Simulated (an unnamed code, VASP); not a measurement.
**Cross-check of TlBiS2 between VASP and the unnamed code**

Aim: how closely do two programs agree when they are given the same cell, functional and k mesh? The cell is taken from a series of VASP runs on this material, whose earlier steps may have relaxed, scaled or displaced it; both programs get it as it stands.

Method: plane waves, with VASP 6.6.1 beside it; relaxation of cell and atoms at LDA, in the unnamed code.

## (1) Starting point

The structure is trigonal, space group R-3m (No. 166). Conventional cell: a = 4.058 Å, b = 4.058 Å, c = 21.217 Å, α = 90.00°, β = 90.00°, γ = 120.00°. Bi has 6 S at 2.82 Å nearest. Tl has 6 S at 3.06 Å nearest. Nearest to S lie 3 Bi at 2.82 Å and 3 Tl at 3.06 Å. Farther neighbours and most contacts between anions are not listed.

## (2) VASP: relaxation of cell and atoms, LDA

The relaxed volume is the usual yardstick between codes: its relative difference is about their pressure difference at one cell divided by the bulk modulus.

Lines of VASP's logs that name or quote its potential files are left out.

File INCAR:

```
SYSTEM = TlBiS2
PREC = Accurate
ENCUT = 450
EDIFF = 1E-06
NELM = 100
ISMEAR = 0
SIGMA = 0.03
LREAL = .FALSE.
ALGO = Normal
GGA = CA
NBANDS = 26
LORBIT = 11
LWAVE = .FALSE.
LCHARG = .FALSE.
KPAR = 8
IBRION = 2
NSW = 50
ISIF = 3
EDIFFG = -0.006
```

File POSCAR:

```
TlBiS2
1.0
    2.0290441808      1.1714692040      7.0724609436
   -2.0290441808      1.1714692040      7.0724609436
    0.0000000000     -2.3429384080      7.0724609436
Bi Tl S
1 1 2
Direct
    0.0000000000      0.0000000000      0.0000000000
    0.5000000000      0.5000000000      0.5000000000
    0.7402175096      0.7402175096      0.7402175096
    0.2597824904      0.2597824904      0.2597824904
```

File KPOINTS:

```
Automatic mesh
0
Gamma
6 6 6
0 0 0
```

Potentials, in the order of the species: Bi_d, Tl_d and S (LDA family, release 64).

On the command line:

```console
> mpirun -np 8 vasp_std
```

Numbers of over 12 decimals in the logs are rounded to 6 here.

What it wrote:

```text
[banner, memory and clock lines left out]
running    8 mpi-ranks, on    1 nodes
 distrk:  each k-point on    1 cores,    8 groups
 distr:  one band on    1 cores,    1 groups

 POSCAR found type information on POSCAR BiTlS
 POSCAR found :  3 types and       4 ions
|                                                                             |
|           W    W    AA    RRRRR   N    N  II  N    N   GGGG   !!!           |
|           W    W   A  A   R    R  NN   N  II  NN   N  G    G  !!!           |
|           W    W  A    A  R    R  N N  N  II  N N  N  G       !!!           |
|           W WW W  AAAAAA  RRRRR   N  N N  II  N  N N  G  GGG   !            |
|           WW  WW  A    A  R   R   N   NN  II  N   NN  G    G                |
|           W    W  A    A  R    R  N    N  II  N    N   GGGG   !!!           |
|                                                                             |
|     For optimal performance we recommend to set                             |
|       NCORE = 2 up to number-of-cores-per-socket                            |
|     NCORE specifies how many cores store one orbital (NPAR=cpu/NCORE).      |
|     This setting can greatly improve the performance of VASP for DFT.       |
|     The default, NCORE=1 might be grossly inefficient on modern             |
|     multi-core architectures or massively parallel machines. Do your        |
|     Unfortunately you need to use the default for GW and RPA                |
|     calculations (for HF NCORE is supported but not extensively tested      |
|     yet).                                                                   |
|                                                                             |

 LDA part: xc-table for (Slater(with rela. corr.)+CA(PZ))
 , standard interpolation
 POSCAR, INCAR and KPOINTS ok, starting setup
 FFT: planning ... GRIDC
 FFT: planning ... GRID_SOFT
 FFT: planning ... GRID
 WAVECAR not read
 entering main loop
       N       E                     dE             d eps       ncg     rms          rms(c)
DAV:   1     0.307737783004E+03    0.30774E+03   -0.18367E+04  1664   0.140E+03
DAV:   2     0.883228360296E+01   -0.29891E+03   -0.29193E+03  1792   0.363E+02
DAV:   3    -0.184104219767E+02   -0.27243E+02   -0.26695E+02  2046   0.111E+02
DAV:   4    -0.193346137398E+02   -0.92419E+00   -0.92161E+00  2002   0.212E+01
DAV:   5    -0.193627913189E+02   -0.28178E-01   -0.28169E-01  2344   0.395E+00    0.772E+00
DAV:   6    -0.184869611013E+02    0.87583E+00   -0.23711E+00  2158   0.829E+00    0.574E+00
DAV:   7    -0.184915393134E+02   -0.45782E-02   -0.39035E-01  1806   0.254E+00    0.269E+00
DAV:   8    -0.184838767651E+02    0.76625E-02   -0.34209E-02  2020   0.132E+00    0.498E-01
DAV:   9    -0.184826028348E+02    0.12739E-02   -0.56666E-03  2044   0.440E-01    0.138E-01
DAV:  10    -0.184826599937E+02   -0.57159E-04   -0.55233E-04  1862   0.119E-01    0.696E-02
DAV:  11    -0.184826835800E+02   -0.23586E-04   -0.10938E-04  2000   0.556E-02    0.334E-02
DAV:  12    -0.184826744817E+02    0.90983E-05   -0.31768E-05  2046   0.355E-02    0.772E-03
DAV:  13    -0.184826746536E+02   -0.17193E-06   -0.38211E-06  1798   0.837E-03
   1 F= -.18482675E+02 E0= -.18482661E+02  d E =-.184827E+02
 curvature:   0.00 expect dE= 0.000E+00 dE for cont linesearch  0.000E+00
 trial: gam= 0.00000 g(F)=  0.225E-06 g(S)=  0.111E-05 ort = 0.000E+00 (trialstep = 0.100E+01)
 search vector abs. value=  0.134E-05
 reached required accuracy - stopping structural energy minimisation
```

Parts of OUTCAR (step 2):

```text
ion  position               nearest neighbor table
   1  0.000  0.000  0.000-   3 2.82   3 2.82   4 2.82   4 2.82   3 2.82   4 2.82
   2  0.500  0.500  0.500-   4 3.06   4 3.06   3 3.06   3 3.06   4 3.06   3 3.06
   3  0.740  0.740  0.740-   1 2.82   1 2.82   1 2.82   2 3.06   2 3.06   2 3.06
   4  0.260  0.260  0.260-   1 2.82   1 2.82   1 2.82   2 3.06   2 3.06   2 3.06

  LATTYP: Found a trigonal (rhomboedric) cell.
 ALAT       =     7.4504405361
 COS(alpha) =     0.8516631347

 Subroutine GETGRP returns: Found 12 space group operations
 (whereof 12 operations were pure point group operations)

The static configuration has the point symmetry D_3d.

 Found     32 irreducible k-points:

   k-points           NKPTS =     32   k-points in BZ     NKDIM =     32   number of bands    NBANDS=     26

   dimension x,y,z NGX =    54 NGY =   54 NGZ =   54
   dimension x,y,z NGXF=   108 NGYF=  108 NGZF=  108

   ENCUT  =  450.0 eV  33.07 Ry    5.75 a.u.  12.89 12.89 12.89*2*pi/ulx,y,z

   NELECT =      40.0000    total number of electrons

 k-points in reciprocal lattice and weights: Automatic mesh
   0.00000000  0.00000000  0.00000000       0.005
   0.16666667  0.00000000 -0.00000000       0.028
   0.33333333  0.00000000 -0.00000000       0.028
   0.50000000  0.00000000 -0.00000000       0.014
   0.16666667  0.16666667 -0.00000000       0.028
   0.33333333  0.16666667 -0.00000000       0.056
   0.50000000  0.16666667 -0.00000000       0.056
  -0.33333333  0.16666667  0.00000000       0.056
  -0.16666667  0.16666667  0.00000000       0.028
[...]
-0.33333333  0.50000000  0.33333333       0.028
   0.50000000  0.50000000  0.50000000       0.005

 average (electrostatic) potential at core
       1-105.4714       2 -83.0834       3 -85.9686       4 -85.9686

 E-fermi :   5.9827

 k-point     1 :       0.0000    0.0000    0.0000
  band No.  band energies     occupation
    ...
     16       3.4154      2.00000
     17       3.4154      2.00000
     18       4.0413      2.00000
     19       4.0413      2.00000
     20       5.9432      1.93715
     21       6.0222      0.06285
     22       7.5049      0.00000
     23       7.5049      0.00000
     24      11.4660      0.00000
     25      12.1468      0.00000
    ...

 k-point     2 :       0.1667    0.0000   -0.0000
  band No.  band energies     occupation
    ...
     16       3.0106      2.00000
     17       3.3512      2.00000
     18       3.9308      2.00000
     19       4.3512      2.00000
     20       4.8866      2.00000
     21       7.1631      0.00000
     22       8.0624      0.00000
     23       8.5413      0.00000
     24      10.0881      0.00000
     25      10.7784      0.00000
    ...

 k-point     3 :       0.3333    0.0000   -0.0000
  band No.  band energies     occupation
    ...
     16       2.4200      2.00000
     17       3.1225      2.00000
     18       3.6819      2.00000
     19       3.9123      2.00000
     20       4.5107      2.00000
     21       7.7248      0.00000
     22       8.2465      0.00000
     23       8.8324      0.00000
     24       9.9557      0.00000
     25      10.6977      0.00000
    ...

  Total        0.0059623      0.0059623      0.0046095      0.0000000      0.0000000      0.0000000
  in kB        0.0947064      0.0947064      0.0732188      0.0000000      0.0000000      0.0000000
  external PRESSURE =       0.0875439 kB  Pullay stress =       0.0000000 kB

  energy-cutoff  :      450.00
  volume of cell :      100.87
      direct lattice vectors                 reciprocal lattice vectors
     2.029044181  1.171469204  7.072460944     0.246421445  0.142271488  0.047131166
    -2.029044181  1.171469204  7.072460944    -0.246421445  0.142271488  0.047131166
     0.000000000 -2.342938408  7.072460944     0.000000000 -0.284542976  0.047131166

 POSITION                                       TOTAL-FORCE (eV/Angst)
 -----------------------------------------------------------------------------------
      0.00000      0.00000      0.00000         0.000000     -0.000000     -0.000000
      0.00000      0.00000     10.60869         0.000000     -0.000000      0.000000
      0.00000      0.00000     15.70548         0.000000      0.000000     -0.001528
      0.00000      0.00000      5.51190         0.000000     -0.000000      0.001528
 -----------------------------------------------------------------------------------
    total drift:                                0.000000     -0.000000     -0.000000

  FREE ENERGIE OF THE ION-ELECTRON SYSTEM (eV)
  ---------------------------------------------------
  free  energy   TOTEN  =       -18.4826746536 eV

  energy  without entropy=      -18.4826468782  energy(sigma->0) =      -18.48266077

 reached required accuracy - stopping structural energy minimisation

 total charge
# of ion       s       p       d       tot
------------------------------------------
    1        1.638   1.030   9.980  12.648
    2        1.268   0.239   9.661  11.168
    3        1.361   2.307   0.000   3.668
    4        1.361   2.307   0.000   3.668
--------------------------------------------------
tot          5.629   5.883  19.641  31.153

[... 3 further parts left out ...]
```

CONTCAR:

```
TlBiS2
   1.00000000000000
     2.0290441808000002    1.1714692040000001    7.0724609436000003
    -2.0290441808000002    1.1714692040000001    7.0724609436000003
     0.0000000000000000   -2.3429384080000002    7.0724609436000003
  Bi              Tl              S
     1     1     2
Direct
     0.0000000000000000    0.0000000000000000    0.0000000000000000
     0.5000000000000000    0.5000000000000000    0.5000000000000000
     0.7402175096000008    0.7402175096000008    0.7402175096000008
     0.2597824903999992    0.2597824903999992    0.2597824903999992
```

## (3) the unnamed code: relaxation of cell and atoms, LDA

The unnamed code runs on its default PAW (the set named soft_2) files.

The same cell, functional (in two slightly different forms), mesh and smearing now go to the unnamed code, which takes its cutoff from its data sets.

File input.yaml:

```yaml
crystal:
  lattice:
    - [2.0290441808, 1.171469204, 7.0724609436]
    - [-2.0290441808, 1.171469204, 7.0724609436]
    - [0.0, -2.342938408, 7.0724609436]
  atoms:
    - { symbol: Bi, position: [0.0, 0.0, 0.0] }
    - { symbol: Tl, position: [0.5, 0.5, 0.5] }
    - { symbol: S, position: [0.7402175096, 0.7402175096, 0.7402175096] }
    - { symbol: S, position: [0.2597824904, 0.2597824904, 0.2597824904] }
hamiltonian:
  xc: lda
  pseudopotentials: { kind: paw }
kpoints:
  mp_grid: { grid: [6, 6, 6] }
scf:
  occupations: { method: gaussian, width: 0.03 }
relax:
  f_tol: 0.01
  max_steps: 60
  cell: { stress_tol: 0.05 }
output:
  forces: true
  stress: true
```

On the command line:

```console
> dft run input.yaml --threads 4 --pin off --max-ram 9216MiB --backend cpu --events-out ev --progress --plain --runs-dir out
```

What it wrote:

```text
basis.fft_grid_basis auto: the FFT boxes are laid along the combinations [[1, 0, -1], [0, 1, -1], [0, 0, 1]] of the cell's own vectors, 4.058, 4.058 and 7.450 Å long. The dense box has 30×30×50 points. Along the cell's own vectors, as sized, it would have 50×50×50, 2.78 times as many. Of the 12 symmetry operations that the crystal satisfies within crystal.symmetry.tolerance (time reversal apart; of a slab, those that [...]
Engine: dft, aarch64-unknown-linux-gnu
Pseudopotentials: kind: paw
Pseudopotential: Bi, paw, valence charge 15, recommended cutoff 420 eV (normal), Bi.paw
Pseudopotential: Tl, paw, valence charge 13, recommended cutoff 420 eV (normal), Tl.paw
Pseudopotential: S, paw, valence charge 6, recommended cutoff 420 eV (normal), S.paw
Functional definition: SPW92
  exchange = slater_x
  correlation = pw_c
Crystal: 4 atoms, lattice volume = 100.866 Å³
Basis set: ecut = 420 eV, 1967 PW (Γ), FFT grids on a1−a3, a2−a3, a3
Bands: 24, of which v1, the nominal top of the filled ones, is band 20 counted from 1 (19 counted from 0)
Symmetry: 12 space group operations
Space group: R-3m (ITA 166), of the structure as read, at distance tolerance 4.7e-5 Å
k-points: 32 of 216
Non-local potential: Bi, projectors of the file, l = 0: 2, l = 1: 2, l = 2: 2, l = 3: 2
Non-local potential: Tl, projectors of the file, l = 0: 2, l = 1: 2, l = 2: 2, l = 3: 1
Non-local potential: S, projectors of the file, l = 0: 2, l = 1: 2, l = 2: 2
PAW form: soft (Blöchl's): semilocal exchange-correlation on the pseudo side does not see the compensation charge
PAW frozen core: Bi, regenerated for the run's functional, and the local potential with it (the file was generated under x = pbe(κ = 0.804, μ = 0.219515), c = pbe(β = 0.066725))
PAW frozen core: Tl, regenerated for the run's functional, and the local potential with it (the file was generated under x = pbe(κ = 0.804, μ = 0.219515), c = pbe(β = 0.066725))
PAW frozen core: S, regenerated for the run's functional, and the local potential with it (the file was generated under x = pbe(κ = 0.804, μ = 0.219515), c = pbe(β = 0.066725))
PAW one-centre angular grid: Bi, 590 points (default); XC on 64 Gauss nodes
PAW one-centre angular grid: Tl, 590 points (default); XC on 64 Gauss nodes
PAW one-centre angular grid: S, 110 points (default); XC on 64 Gauss nodes
Initial density: superposition of atomic densities (neutral atoms: chi_scale 0, normalization atom), corrected by the library's trained network
Initial wavefunctions: pseudopotential atomic-orbital guess
Functional: x = slater, c = lda
SCF iter   1: F=—  HF=-24973.165902 eV  |F-HF|=—  |Δ(HF+E_count)|=         —  Δρ=6.19e-3  dr2=5.60e-2  ethr=1.77e-3  ⟨swp⟩=6.7  Hψ=3785  notcnv=0
preconditioner: auto → Resta (q_TF=auto, 2.339 Å⁻¹)  ε∞=3.8  [insulator: Δε(μ)=0.140 eV  Ē_g=14.028 eV  σ=0.030 eV  W_gap=1.00  n_scr=28 (ndim 8)  ℏωp=23.4 eV  f_vac=0.003  D(μ)=0.00/eV (n_scr^D=0)  ε∞_Penn≈3.8]
SCF iter   2: F=—  HF=-24973.149384 eV  |F-HF|=—  |Δ(HF+E_count)|=   1.65e-2  Δρ=2.57e-3  dr2=5.99e-3  ethr=1.40e-4  ⟨swp⟩=2.8  Hψ=1506  notcnv=0
SCF iter   3: F=—  HF=-24973.147439 eV  |F-HF|=—  |Δ(HF+E_count)|=   1.95e-3  Δρ=7.88e-4  dr2=5.57e-4  ethr=1.50e-5  ⟨swp⟩=2.2  Hψ=1414  notcnv=0
SCF iter   4: F=—  HF=-24973.147284 eV  |F-HF|=—  |Δ(HF+E_count)|=   1.55e-4  Δρ=1.54e-4  dr2=2.28e-5  ethr=1.39e-6  ⟨swp⟩=1.7  Hψ=834  notcnv=0
SCF iter   5: F=—  HF=-24973.147286 eV  |F-HF|=—  |Δ(HF+E_count)|=   1.68e-6  Δρ=3.19e-5  dr2=9.76e-7  ethr=5.69e-8  ⟨swp⟩=2.1  Hψ=986  notcnv=0
SCF iter   6: F=-24973.147286 eV  HF=-24973.147286 eV  |F-HF|=1.81e-8  |Δ(HF+E_count)|=   3.54e-7  Δρ=6.85e-6  dr2=7.57e-8  ethr=2.50e-10  ⟨swp⟩=5.0  Hψ=3272  notcnv=0
SCF 1 converged in 6 iterations: F = -24973.147286 eV  dr2 = 7.57e-8
  greatest PAW one-centre occupation: 0.990 electrons in one spin orbital (limit 2), on the Bi atom at site 0 (counted from 0), in its partial waves of l = 2
relax step   1: F+E_penalty+E_count = -24973.14728598 eV  Δ(F+E_penalty+E_count) = +0.000e0 eV  max|allowed force component| = 1.234e-2 eV/Å  Δτ_max = 0.0000 Å  P = -0.088 GPa  Ω = 100.866 Å³  (6 SCF iters, dr2 threshold 1.00e-7 eV, accepted)
[...]
relax step   2: F+E_penalty+E_count = -24973.14729233 eV  Δ(F+E_penalty+E_count) = -6.352e-6 eV  max|allowed force component| = 1.924e-2 eV/Å  Δτ_max = 0.0031 Å  P = +0.097 GPa  Ω = 100.646 Å³  energy of the carried Pulay correction = +3.362e-5 eV  (4 SCF iters, dr2 threshold 2.04e-8 eV, rejected (line search))
[...]
relax step   3: F+E_penalty+E_count = -24973.14734821 eV  Δ(F+E_penalty+E_count) = -6.223e-5 eV  max|allowed force component| = 2.794e-4 eV/Å  Δτ_max = 0.0010 Å  P = +0.001 GPa  Ω = 100.748 Å³  energy of the carried Pulay correction = +1.797e-5 eV  (6 SCF iters, accepted)
[...]
relax step   4: F+E_penalty+E_count = -24973.14732965 eV  Δ(F+E_penalty+E_count) = +1.856e-5 eV  max|allowed force component| = 2.823e-4 eV/Å  Δτ_max = 0.0000 Å  P = +0.001 GPa  Ω = 100.748 Å³  stress off target by 1.56e-3 GPa  SCF on the basis re-selected at this cell (its energy is not comparable with the rows above)  (3 SCF iters)
basis re-selected at this cell: Δ(F+E_penalty+E_count) = +1.856e-5 eV, ΔP = +0.000 GPa vs the last step (what re-selecting the basis moved, of the pressure what is left beyond the Pulay correction that the steps carried, after the strain that the cell walked since its last selection, with what the two solves' SCF thresholds leave and, on support functions, any second-order correction that the steps lacked; it is no m [...]
SCF converged after 3 iterations
Free energy (F): -24973.147330 eV
Harris-Foulkes:  -24973.147330 eV  (|F-HF|=0.00e0)
Internal energy: -24973.147279 eV  (E = F + TS)
E sigma→0 (E₀):  -24973.147304 eV
Entropy (-TS):   -0.000050 eV (-0.013 meV/atom)
Fermi energy:    8.662268 eV
--- Per-component energies (eV) ---
  E_band       = -112.533041
  E_kinetic    = 848.644205
  E_local      = -2720.130896  (includes V_loc(G=0)·N_el)
  E_nonlocal   = 947.533194
  E_hartree    = 924.298445
  E_xc         = -573.639836
  E_vxc        = -465.015806  (∫ρ·V_xc dr)
  E_paw        = -21356.408045  (= ΣΔE_a)
  E_vpaw       = -572.160199  (= ΣTr[D̂ρ^β])
  E_aug_tail   = -0.000487  (compensation charges beyond the density's cutoff)
  E_ewald      = -3043.603809
  E_core_change = 0.159949  (= ΣΔE_core)
  E_smearing   = -0.000050  (= −TS)
  E_closure    = 0.000000  (closes the sum)
  Σ components = -24973.147330   (vs F -24973.147330, Δ=0.00e0)
--- Forces (eV/Å), atoms counted from 1 ---
  atom   1  Bi    -0.00000000     0.00000000     0.00000000
  atom   2  Tl     0.00000000    -0.00000000    -0.00000000
  atom   3  S      0.00000000    -0.00000000    -0.00028228
  atom   4  S      0.00000000     0.00000000     0.00028228
  max |Σ_I F_I| component: 8.15e-30 eV/Å
--- Stress (GPa, compression-positive) ---
        0.001557       0.000000      -0.000000
        0.000000       0.001557      -0.000000
        0.000000       0.000000      -0.000404
  P = ⅓ Tr σ = 0.0009 GPa (0.009 kbar)
--- Relaxed structure (3 steps of the walk, 2 accepted, 1 SCFs on fresh bases) ---
  F+E_penalty+E_count = -24973.14732965 eV   max|allowed force component| = 2.823e-4 eV/Å   (the final SCF, on the basis selected at the relaxed cell)
  cell:  # Å, volume = 100.7481 Å³
    - [2.028198, 1.170981, 7.070099]
    - [-2.028198, 1.170981, 7.070099]
    - [0.0, -2.341962, 7.070099]
  atoms:
    - { symbol: Bi, position: [0, 0, 0] }
    - { symbol: Tl, position: [0.500000, 0.500000, 0.500000] }
    - { symbol: S, position: [0.740171, 0.740171, 0.740171] }
    - { symbol: S, position: [0.259829, 0.259829, 0.259829] }
```

Run time: 4.2 s. Hardware: 4 threads of Arm Neoverse V1, shared host; peak memory 0.45 GiB.

## (4) Side by side

Known differences besides the potentials themselves: the two LDA forms differ slightly; both relaxations stop at a tolerance, which leaves soft axes loose, and VASP keeps its plane-wave basis; the cutoff is 420 eV in the unnamed code and 450 eV in VASP; VASP's log shows a relativistic correction to its local exchange, the unnamed code's none; the unnamed code adds a Pulay correction to the stress that steers its cell, VASP none. Total energies have different zeros and are not compared.

The two programs side by side:

```
                                         quantity  unnamed   VASP  difference
                                      volume (Å³)  100.75  100.87     -0.12 %
edge a after relaxation, in the typed setting (Å)   7.448   7.450     -0.03 %
```

The walks stopped with 0.00 GPa left in the unnamed code and 0.01 GPa in VASP; each walk ends within a tolerance, so the volume difference is uncertain by about these residues over the bulk modulus, most in soft cells.

## (5) Outcome

```yaml
difference_in_volume_relaxation_of_cell_and_atoms_lda: -0.12 %
```

**Reading.** The difference in volume is -0.12 % (relaxation of cell and atoms, LDA), within the 1.2 % picked in this series as the mark of a large difference, as far as the stopping tolerances let one tell. How closely two codes agree says nothing of how well the functional describes the real material.

[Lines on the potential files, build, host, timing and source positions are cut from VASP's logs without a mark.]

[Logs are printed without paths, hosts, clocks, repeated set-up lines and the standing remarks that a program may print on its own settings, such as how far it seeks lower states.]

[Hosts, paths, dates, database ids (printed as entryN), source tags and the programs' standing remarks are cut or masked in the printed files.]
